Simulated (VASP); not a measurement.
# Mg3Mn (Pmm2) in VASP: equation of state

Aim: energy against volume of Mg3Mn in PBE, for its equilibrium volume and stiffness.

Everything below comes from runs of VASP 6.6.1. Logs are shortened: lines on timing, memory, paths and dates and some standing lists are left out, and cuts for length are marked.

### 1 Starting point

It takes space group Pmm2 (No. 25, orthorhombic). Conventional cell: a = 3.095 Å, b = 4.900 Å, c = 5.301 Å, α = 90.00°, β = 90.00°, γ = 90.00°. Mn (site symmetry mm2) is surrounded by 10 Mg at 3.00 to 3.08 Å and 2 Mn at 3.10 Å. Mg (site symmetry mm2) has 10 Mg at 2.99 to 3.15 Å and 2 Mn at 3.00 Å as nearest neighbours. Around Mg (site symmetry mm2) lie 8 Mg at 2.99 to 3.15 Å and 4 Mn at 3.01 Å. Around Mg (site symmetry mm2) lie 8 Mg at 3.04 to 3.10 Å and 4 Mn at 3.06 to 3.08 Å.

The cell comes from a database or a generator and needn't be the stable form of this composition.

### 2 Equation of state, PBE, collinear spin, ferromagnetic start, 18.90 Å³/atom (volume scaled by 0.94)

The input, INCAR:

```
ALGO = Normal
EDIFF = 1E-7
ENCUT = 520
GGA = PE
ISIF = 2
ISMEAR = -1
ISPIN = 2
LASPH = True
LCHARG = False
LMAXMIX = 4
LORBIT = 11
LREAL = False
LWAVE = False
MAGMOM = 4 0 0 0
NBANDS = 22
NELM = 100
PREC = Accurate
SIGMA = 0.05
```

The input, KPOINTS:

```
k-points
0
Gamma
  9 6 5
```

The input, POSCAR:

```
Mg3Mn
1.0
    3.0319590873      0.0000000000      0.0000000000
    0.0000000000      4.8004303790      0.0000000000
    0.0000000000      0.0000000000      5.1932297148
Mn Mg
1 3
Direct
    0.0000000000      0.0000000000      0.1677160000
    0.0000000000      0.5000000000      0.8422770000
    0.5000000000      0.5000000000      0.3238520000
    0.5000000000      0.0000000000      0.6661540000
```

Potentials or basis: VASP PAW PBE potentials, release 64 (Mn_pv, Mg).

Command:

```
$ cat potpaw_PBE.64/Mn_pv/POTCAR potpaw_PBE.64/Mg/POTCAR > POTCAR
$ mpirun -np 1 vasp_std > vasp.out
```

OUTCAR:

```text
EDIFF = 1E-7
   ENCUT = 520
   GGA = PE
   ISIF = 2
   ISMEAR = -1
   ISPIN = 2
   LASPH = True
   LORBIT = 11
   LREAL = False
   NELM = 100
   PREC = Accurate

 Found     60 irreducible k-points:

 Following reciprocal coordinates:
            Coordinates               Weight
  0.000000  0.000000  0.000000      1.000000
  0.111111  0.000000  0.000000      2.000000
  0.222222  0.000000  0.000000      2.000000
  0.333333  0.000000  0.000000      2.000000
  0.444444  0.000000  0.000000      2.000000
  0.000000  0.166667  0.000000      2.000000
   k-points           NKPTS =     60   k-points in BZ     NKDIM =     60   number of bands    NBANDS=     22
   number of dos      NEDOS =    301   number of ions     NIONS =      4
   total plane-waves  NPLWV =  34560
   dimension x,y,z NGX =    24 NGY =   36 NGZ =   40
   dimension x,y,z NGXF=    48 NGYF=   72 NGZF=   80
   ions per type =               1   3
   NGX,Y,Z   is equivalent  to a cutoff of  13.16, 12.47, 12.80 a.u.
   NGXF,Y,Z  is equivalent  to a cutoff of  26.32, 24.93, 25.61 a.u.
 SYSTEM =  unknown system
   PREC   = accura    normal or accurate (medium, high low for compatibility)
   ISTART =      0    job   : 0-new  1-cont  2-samecut
   ICHARG =      2    charge: 1-file 2-atom 10-const
   ISPIN  =      2    spin polarized calculation?
   LNONCOLLINEAR =      F non collinear calculations
   LSORBIT =      F    spin-orbit coupling
   LASPH  =      T    aspherical Exc in radial PAW
   ENCUT  =  520.0 eV  38.22 Ry    6.18 a.u.   5.64  8.93  9.66*2*pi/ulx,y,z
   NELM   =    100;   NELMIN=  2; NELMDL= -5     # of ELM steps
   EDIFF  = 0.1E-06   stopping-criterion for ELM
   LREAL  =      F    real-space projection
   EDIFFG = 0.1E-05   stopping-criterion for IOM
   NSW    =      0    number of steps for IOM
   IBRION =     -1    ionic relax: 0-MD 1-quasi-New 2-CG
   NFREE  =      0    steps in history (QN), initial steepest desc. (CG)
   ISIF   =      2    stress and relaxation
   ISYM   =      2    0-nonsym 1-usesym 2-fastsym
   POTIM  = 0.5000    time-step for ionic-motion
   TEBEG  =    0.0;   TEEND  =   0.0 temperature during run
   PSTRESS=    0.0 pullay stress
   NELECT =      19.0000    total number of electrons
   NUPDOWN=      -1.0000    fix difference up-down
   EMIN   =  10.00;   EMAX   =-10.00  energy-range for DOS
   EFERMI =   0.00;   METHOD = LEGACY
   ISMEAR =    -1;   SIGMA  =   0.05  broadening in eV -4-tet -1-fermi 0-gaus
   EFERMI_NEDOS =   21; number of points for ismear=-14 and -15
   IALGO  =     38    algorithm
   IMIX   =      4    mixing-type and parameters
     AMIX     =   0.40;   BMIX     =  1.00
     AMIX_MAG =   1.60;   BMIX_MAG =  1.00
  volume/ion in A,a.u.               =      18.90       127.52
  Fermi-wavevector in a.u.,A,eV,Ry     =   1.033187  1.952441 14.523890  1.067476
  Thomas-Fermi vector in A             =   2.167422
   LORBIT       =     11    0 simple, 1 ext, 2 COOP (PROOUT), +10 PAW based schemes
   GGA     = PE    functional components
   LHFCALC =     F    Hartree Fock is set to
   AEXX    =    0.0000 exact exchange contribution
   IVDW    =     0    specifies the selected vdW correction
   LEPSILON=     F    determine dielectric tensor
   LRPA    =     F    only Hartree local field effects (RPA)
 spin polarized calculation
  energy-cutoff  :      520.00
  volume of cell :       75.59
 maximum number of plane-waves:      2051
 NGX is ok and might be reduce to    24
   NGX = 11   NGY = 17   NGZ = 19

 number of electron      19.0000019 magnetization       3.6016593

 Free energy of the ion-electron system (eV)
  ---------------------------------------------------
  ext. energy  EPLUGINS =         0.00000000
  ---------------------------------------------------
  free energy    TOTEN  =       -12.71693900 eV

  energy without entropy =      -12.69641597  energy(sigma->0) =      -12.70667748

 E-fermi :   3.9395     XC(G=0):  -9.5308

 val. band max:        3.9322125644   @ k =   0.2222   0.0000   0.2000
 cond. band min:       3.9407122047   @ k =   0.1111   0.0000   0.4000
 fundamental gap:      0.0084996403
 Fermi energy:         3.9395134301

 spin component 1

 k-point     1 :       0.0000    0.0000    0.0000
  band No.  band energies     occupation
      1     -45.9132      1.00000
      2     -45.8771      1.00000
      3     -45.7616      1.00000
      4      -3.4721      1.00000
      5       0.5197      1.00000
      6       0.8965      1.00000
[... 13 lines left out ...]
     20      16.4121      0.00000
     21      16.7058      0.00000

 k-point     2 :       0.1111    0.0000    0.0000
  band No.  band energies     occupation
      1     -45.9128      1.00000
      2     -45.8766      1.00000
      3     -45.7668      1.00000
      4      -3.2673      1.00000
      5       0.6164      1.00000
      6       1.0341      1.00000
[... 13 lines left out ...]
     20      14.7632      0.00000
[... 27 lines left out ...]
  band No.  band energies     occupation
      1     -45.9094      1.00000
      2     -45.8733      1.00000
      3     -45.8046      1.00000
      4      -0.4238      1.00000
      5       1.0513      1.00000
      6       1.0911      1.00000
[... 13 lines left out ...]
     20      11.2286      0.00000
     21      12.3291      0.00000

 k-point     6 :       0.0000    0.1667    0.0000
  band No.  band energies     occupation
      1     -45.9132      1.00000
      2     -45.8771      1.00000
      3     -45.7616      1.00000
      4      -3.2862      1.00000
      5       0.4315      1.00000
      6       0.7670      1.00000
[... 13 lines left out ...]
     20      16.1005      0.00000
     21      16.5666      0.00000

 [... further k-points ...]

 spin component 2

 k-point     1 :       0.0000    0.0000    0.0000
  band No.  band energies     occupation
      1     -42.1275      1.00000
      2     -42.1174      1.00000
      3     -42.0014      1.00000
      4      -3.3714      1.00000
      5       1.5251      1.00000
      6       2.1062      1.00000
[... 13 lines left out ...]
     20      16.4364      0.00000
     21      16.8713      0.00000

 k-point     2 :       0.1111    0.0000    0.0000
  band No.  band energies     occupation
      1     -42.1269      1.00000
      2     -42.1168      1.00000
      3     -42.0076      1.00000
      4      -3.1661      1.00000
      5       1.6939      1.00000
      6       2.2369      1.00000
[... 13 lines left out ...]
     20      14.8701      0.00000
     21      14.9360      0.00000

 k-point     3 :       0.2222    0.0000    0.0000
  band No.  band energies     occupation
      1     -42.1255      1.00000
      2     -42.1154      1.00000
      3     -42.0233      1.00000
      4      -2.5557      1.00000
      5       2.1755      1.00000
      6       2.5864      1.00000
[... 13 lines left out ...]
     20      12.3204      0.00000
     21      12.4564      0.00000

 k-point     4 :       0.3333    0.0000    0.0000
  band No.  band energies     occupation
      1     -42.1238      1.00000
      2     -42.1137      1.00000
      3     -42.0412      1.00000
      4      -1.5570      1.00000
      5       2.8654      1.00000
      6       3.0001      1.00000
[... 13 lines left out ...]
     20      10.6274      0.00000
     21      12.2586      0.00000

 k-point     5 :       0.4444    0.0000    0.0000
  band No.  band energies     occupation
      1     -42.1228      1.00000
      2     -42.1126      1.00000
      3     -42.0528      1.00000
      4      -0.2031      1.00000
      5       1.4539      1.00000
      6       3.2363      1.00000
[... 13 lines left out ...]
     20      11.2604      0.00000
     21      12.6335      0.00000

 k-point     6 :       0.0000    0.1667    0.0000
  band No.  band energies     occupation
      1     -42.1275      1.00000
      2     -42.1174      1.00000
      3     -42.0014      1.00000
      4      -3.1870      1.00000
      5       0.9358      1.00000
      6       1.8918      1.00000
[... 13 lines left out ...]
     20      16.1856      0.00000
     21      16.6134      0.00000

 [... further k-points ...]

 [bands above 21 left out]

------------------------ aborting loop because EDIFF is reached ----------------------------------------

  FORCE on cell =-STRESS in cart. coord.  units (eV):
  Direction    XX          YY          ZZ          XY          YZ          ZX
  --------------------------------------------------------------------------------------
  -------------------------------------------------------------------------------------
  Total        1.1858301      1.3235633      1.3909693      0.0000000      0.0000000      0.0000000
  in kB       25.1357595     28.0552572     29.4840454      0.0000000      0.0000000      0.0000000
  external PRESSURE =      27.5583540 kB  Pullay stress =       0.0000000 kB

 VOLUME and BASIS-vectors are now :
 -----------------------------------------------------------------------------
  energy-cutoff  :      520.00
  volume of cell :       75.59
      direct lattice vectors                 reciprocal lattice vectors
     3.031959087  0.000000000  0.000000000     0.329819754  0.000000000  0.000000000
     0.000000000  4.800430379  0.000000000     0.000000000  0.208314655  0.000000000
     0.000000000  0.000000000  5.193229715     0.000000000  0.000000000  0.192558399

 POSITION                                       TOTAL-FORCE (eV/Angst)
 -----------------------------------------------------------------------------------
      0.00000      0.00000      0.87099         0.000000      0.000000      0.025896
      0.00000      2.40022      4.37414         0.000000      0.000000      0.024911
      1.51598      2.40022      1.68184         0.000000      0.000000     -0.048774
      1.51598      0.00000      3.45949         0.000000      0.000000     -0.002033
 -----------------------------------------------------------------------------------
    total drift:                                0.000000     -0.000000      0.000251

  FREE ENERGIE OF THE ION-ELECTRON SYSTEM (eV)
  ---------------------------------------------------
  free  energy   TOTEN  =       -12.7169390007 eV

  energy  without entropy=      -12.6964159673  energy(sigma->0) =      -12.70667748

 total charge

# of ion       s       p       d       tot
------------------------------------------
    1        0.301   6.177   4.950  11.427
    2        0.222   0.156   0.017   0.395
    3        0.215   0.158   0.018   0.391
    4        0.210   0.160   0.016   0.386
--------------------------------------------------
tot          0.948   6.650   5.002  12.599

 magnetization (x)

# of ion       s       p       d       tot
------------------------------------------
    1        0.030   0.024   3.537   3.592
    2       -0.003   0.001  -0.001  -0.002
    3       -0.015  -0.009  -0.000  -0.024
    4       -0.015  -0.016   0.001  -0.030
--------------------------------------------------
tot         -0.002   0.000   3.537   3.535
```

Wall time 96 s (1 thread of AMD EPYC 9R45 (Zen 5), shared host); peak memory 0.27 GiB.

Results:

| Property | Result |
| --- | --- |
| Free energy | -12.7169 eV |
| Pressure | 2.8 GPa |
| Largest force | 0.049 eV/Å |
| Band gap on the k mesh | none (metal or under the smearing width) |
| Net moment | 3.60 μB per cell |
| Site moments | Mn +3.59; Mg -0.00, -0.02, -0.03 μB |
| Valence electrons inside the program's atomic spheres | Mn 11.43; Mg 0.40, 0.39 |

### 3 Equation of state, PBE, collinear spin, ferromagnetic start, 19.30 Å³/atom (volume scaled by 0.96)

The input, INCAR:

```
SYSTEM = Mg3Mn
PREC     = Accurate       ! precision mode
ENCUT    = 520            ! plane-wave cutoff, eV
EDIFF    = 1E-7           ! SCF threshold, eV
ISMEAR   = -1             ! smearing method
SIGMA    = 0.05           ! smearing width, eV
LREAL    = .FALSE.        ! projectors in reciprocal space
LASPH    = .TRUE.         ! aspherical terms in the spheres
NELM     = 120            ! most SCF steps
ALGO     = Normal         ! electronic algorithm
ISIF     = 2              ! what is computed and relaxed
LWAVE    = .FALSE.        ! write WAVECAR
LCHARG   = .FALSE.        ! write CHGCAR
ISPIN    = 2              ! spin polarisation
MAGMOM   = 4 0 0 0        ! initial moments
LORBIT   = 11             ! projections on sites
LMAXMIX  = 4              ! l up to which the mixer works
GGA      = PE             ! functional
NBANDS   = 22             ! bands
```

The input, KPOINTS:

```
regular mesh
0
G
  9 6 5
  0 0 0
```

The input, POSCAR:

```
Mg3Mn
1.0
    3.0533116154      0.0000000000      0.0000000000
    0.0000000000      4.8342373406      0.0000000000
    0.0000000000      0.0000000000      5.2298029600
Mn Mg
1 3
Direct
    0.0000000000      0.0000000000      0.1677160000
    0.0000000000      0.5000000000      0.8422770000
    0.5000000000      0.5000000000      0.3238520000
    0.5000000000      0.0000000000      0.6661540000
```

Potentials or basis: VASP PAW PBE potentials, release 64 (Mn_pv, Mg).

Command:

```
$ cat potpaw_PBE.64/Mn_pv/POTCAR potpaw_PBE.64/Mg/POTCAR > POTCAR
$ mpirun -np 1 vasp_std > vasp.out
```

Wall time 95 s (1 thread of AMD EPYC 9R45 (Zen 5), shared host); peak memory 0.28 GiB.

It converged, with:

| Item | Value |
| --- | --- |
| Free energy | -12.7392 eV |
| Pressure | 1.7 GPa |
| Largest force | 0.049 eV/Å |
| Band gap on the k mesh | none (metal or under the smearing width) |
| Net moment | 3.64 μB per cell |
| Site moments | Mn +3.63; Mg -0.00, -0.03 μB |
| Valence electrons inside the program's atomic spheres | Mn 11.41; Mg 0.39, 0.38 |

### 4 Equation of state, PBE, collinear spin, ferromagnetic start, 19.70 Å³/atom (volume scaled by 0.98)

The input, INCAR:

```
PREC = Accurate ; ENCUT = 520
EDIFF = 1E-7 ; ISMEAR = -1
SIGMA = 0.05 ; LREAL = F
LASPH = T ; NELM = 100
ALGO = Normal ; ISIF = 2
LWAVE = F ; LCHARG = F
ISPIN = 2 ; MAGMOM = 4 0 0 0
LORBIT = 11 ; LMAXMIX = 4
GGA = PE ; NBANDS = 22
```

The input, KPOINTS:

```
regular mesh
0
Gamma
  9 6 5
```

The input, POSCAR:

```
Mg3Mn
1.0
    3.0743696023      0.0000000000      0.0000000000
    0.0000000000      4.8675779620      0.0000000000
    0.0000000000      0.0000000000      5.2658717064
Mn Mg
1 3
Direct
    0.0000000000      0.0000000000      0.1677160000
    0.0000000000      0.5000000000      0.8422770000
    0.5000000000      0.5000000000      0.3238520000
    0.5000000000      0.0000000000      0.6661540000
```

Command:

```
$ cat potpaw_PBE.64/Mn_pv/POTCAR potpaw_PBE.64/Mg/POTCAR > POTCAR
$ mpirun -np 1 vasp_std > vasp.out
```

Run time: 1.8 min. Hardware: 1 thread of AMD EPYC 9R45 (Zen 5), shared host; peak memory 0.28 GiB.

Results (log left out):

| Item | Value |
| --- | --- |
| Free energy | -12.7510 eV |
| Pressure | 0.7 GPa |
| Largest force | 0.051 eV/Å |
| Band gap on the k mesh | none (metal or under the smearing width) |
| Net moment | 3.69 μB per cell |
| Site moments | Mn +3.67; Mg -0.00, -0.03 μB |
| Valence electrons inside the program's atomic spheres | Mn 11.40; Mg 0.38, 0.37 |

### 5 Equation of state, PBE, collinear spin, ferromagnetic start, 20.50 Å³/atom (volume scaled by 1.02)

The input, INCAR:

```
SYSTEM = Mg3Mn
ALGO = Normal ; EDIFF = 1E-7
ENCUT = 520 ; GGA = PE
ISIF = 2 ; ISMEAR = -1
ISPIN = 2 ; LASPH = .TRUE.
LCHARG = .FALSE. ; LMAXMIX = 4
LORBIT = 11 ; LREAL = .FALSE.
LWAVE = .FALSE. ; MAGMOM = 4 0 0 0
NBANDS = 22 ; NELM = 120
PREC = Accurate ; SIGMA = 0.05
```

The input, KPOINTS:

```
k-points
0
G
  9 6 5
  0 0 0
```

The input, POSCAR:

```
Mg3Mn
1.0
    3.1156412331      0.0000000000      0.0000000000
    0.0000000000      4.9329223763      0.0000000000
    0.0000000000      0.0000000000      5.3365629835
Mn Mg
1 3
Direct
    0.0000000000      0.0000000000      0.1677160000
    0.0000000000      0.5000000000      0.8422770000
    0.5000000000      0.5000000000      0.3238520000
    0.5000000000      0.0000000000      0.6661540000
```

Command:

```
$ cat potpaw_PBE.64/Mn_pv/POTCAR potpaw_PBE.64/Mg/POTCAR > POTCAR
$ mpirun -np 1 vasp_std > vasp.out
```

Run time: 2 min. Hardware: 1 thread of AMD EPYC 9R45 (Zen 5), shared host; peak memory 0.29 GiB.

The run converged. Its results:

```yaml
Free_energy: -12.7471 eV
Pressure: -1.0 GPa
Largest_force: 0.056 eV/Å
Band_gap_on_the_k_mesh: none (metal or under the smearing width)
Net_moment: 3.77 μB per cell
Site_moments: Mn +3.74; Mg -0.00, -0.03 μB
Valence_electrons_inside_the_program's_atomic_spheres: Mn 11.37; Mg 0.37, 0.36
```

### 6 Equation of state, PBE, collinear spin, ferromagnetic start, 20.91 Å³/atom (volume scaled by 1.04)

The input, INCAR:

```
PREC = Accurate ; ENCUT = 520
EDIFF = 1E-7 ; ISMEAR = -1
SIGMA = 0.05 ; LREAL = F
LASPH = T ; NELM = 120
ALGO = Normal ; ISIF = 2
LWAVE = F ; LCHARG = F
ISPIN = 2 ; MAGMOM = 4 0 0 0
LORBIT = 11 ; LMAXMIX = 4
GGA = PE ; NBANDS = 22
```

The input, KPOINTS:

```
Automatic mesh
0
Gamma
  9 6 5
```

The input, POSCAR:

```
Mg3Mn
1.0
    3.1358732366      0.0000000000      0.0000000000
    0.0000000000      4.9649552373      0.0000000000
    0.0000000000      0.0000000000      5.3712169609
Mn Mg
1 3
Direct
    0.0000000000      0.0000000000      0.1677160000
    0.0000000000      0.5000000000      0.8422770000
    0.5000000000      0.5000000000      0.3238520000
    0.5000000000      0.0000000000      0.6661540000
```

Potentials or basis: VASP PAW PBE potentials, release 64 (Mn_pv, Mg).

Command:

```
$ cat potpaw_PBE.64/Mn_pv/POTCAR potpaw_PBE.64/Mg/POTCAR > POTCAR
$ mpirun -np 1 vasp_std > vasp.out
```

Run time: 2 min. Hardware: 1 thread of AMD EPYC 9R45 (Zen 5), shared host; peak memory 0.3 GiB.

It converged, with:

| Property | Result |
| --- | --- |
| Free energy | -12.7333 eV |
| Pressure | -1.8 GPa |
| Largest force | 0.058 eV/Å |
| Band gap on the k mesh | none (metal or under the smearing width) |
| Net moment | 3.81 μB per cell |
| Site moments | Mn +3.78; Mg -0.00, -0.02, -0.03 μB |
| Valence electrons inside the program's atomic spheres | Mn 11.36; Mg 0.36 |

### 7 Equation of state, PBE, collinear spin, ferromagnetic start, 21.31 Å³/atom (volume scaled by 1.06)

The input, INCAR:

```
SYSTEM = Mg3Mn
PREC = Accurate
ENCUT = 520
EDIFF = 1E-7
ISMEAR = -1
SIGMA = 0.05
LREAL = .FALSE.
LASPH = .TRUE.
NELM = 120
ALGO = Normal
ISIF = 2
LWAVE = .FALSE.
LCHARG = .FALSE.
ISPIN = 2
MAGMOM = 4 0 0 0
LORBIT = 11
LMAXMIX = 4
GGA = PE
NBANDS = 22
```

The input, KPOINTS:

```
Automatic mesh
0
G
  9 6 5
  0 0 0
```

The input, POSCAR:

```
Mg3Mn
1.0
    3.1558474900      0.0000000000      0.0000000000
    0.0000000000      4.9965800087      0.0000000000
    0.0000000000      0.0000000000      5.4054294563
Mn Mg
1 3
Direct
    0.0000000000      0.0000000000      0.1677160000
    0.0000000000      0.5000000000      0.8422770000
    0.5000000000      0.5000000000      0.3238520000
    0.5000000000      0.0000000000      0.6661540000
```

Command:

```
$ cat potpaw_PBE.64/Mn_pv/POTCAR potpaw_PBE.64/Mg/POTCAR > POTCAR
$ mpirun -np 1 vasp_std > vasp.out
```

Wall time 2 min (1 thread of AMD EPYC 9R45 (Zen 5), shared host); peak memory 0.29 GiB.

It converged, with:

```yaml
Free_energy: -12.7124 eV
Pressure: -2.4 GPa
Largest_force: 0.059 eV/Å
Band_gap_on_the_k_mesh: none (metal or under the smearing width)
Net_moment: 3.85 μB per cell
Site_moments: Mn +3.81; Mg -0.00, -0.02, -0.03 μB
Valence_electrons_inside_the_program's_atomic_spheres: Mn 11.35; Mg 0.36, 0.35
```

### 8 Equation of state, PBE, collinear spin, ferromagnetic start

Potentials or basis: VASP PAW PBE potentials, release 64 (Mn_pv, Mg).

This step only gathers the single runs of the series.

What came out:

```
Equilibrium volume                        : 20.01 Å³/atom
Bulk modulus at fixed shape and positions : 43 GPa
Pressure derivative of the bulk modulus   : 4.0
```

Energy against volume, from the lowest point:
```csv
volume (Å³/atom),energy (meV/atom)
18.896,9.09
19.299,3.53
19.701,0.59
20.103,0.00
20.505,1.54
20.907,5.00
21.309,10.22
```

Caveat: the cell was scaled at fixed shape and fractional positions, which overstates the stiffness of a crystal with free parameters, most of all of layers and chains.
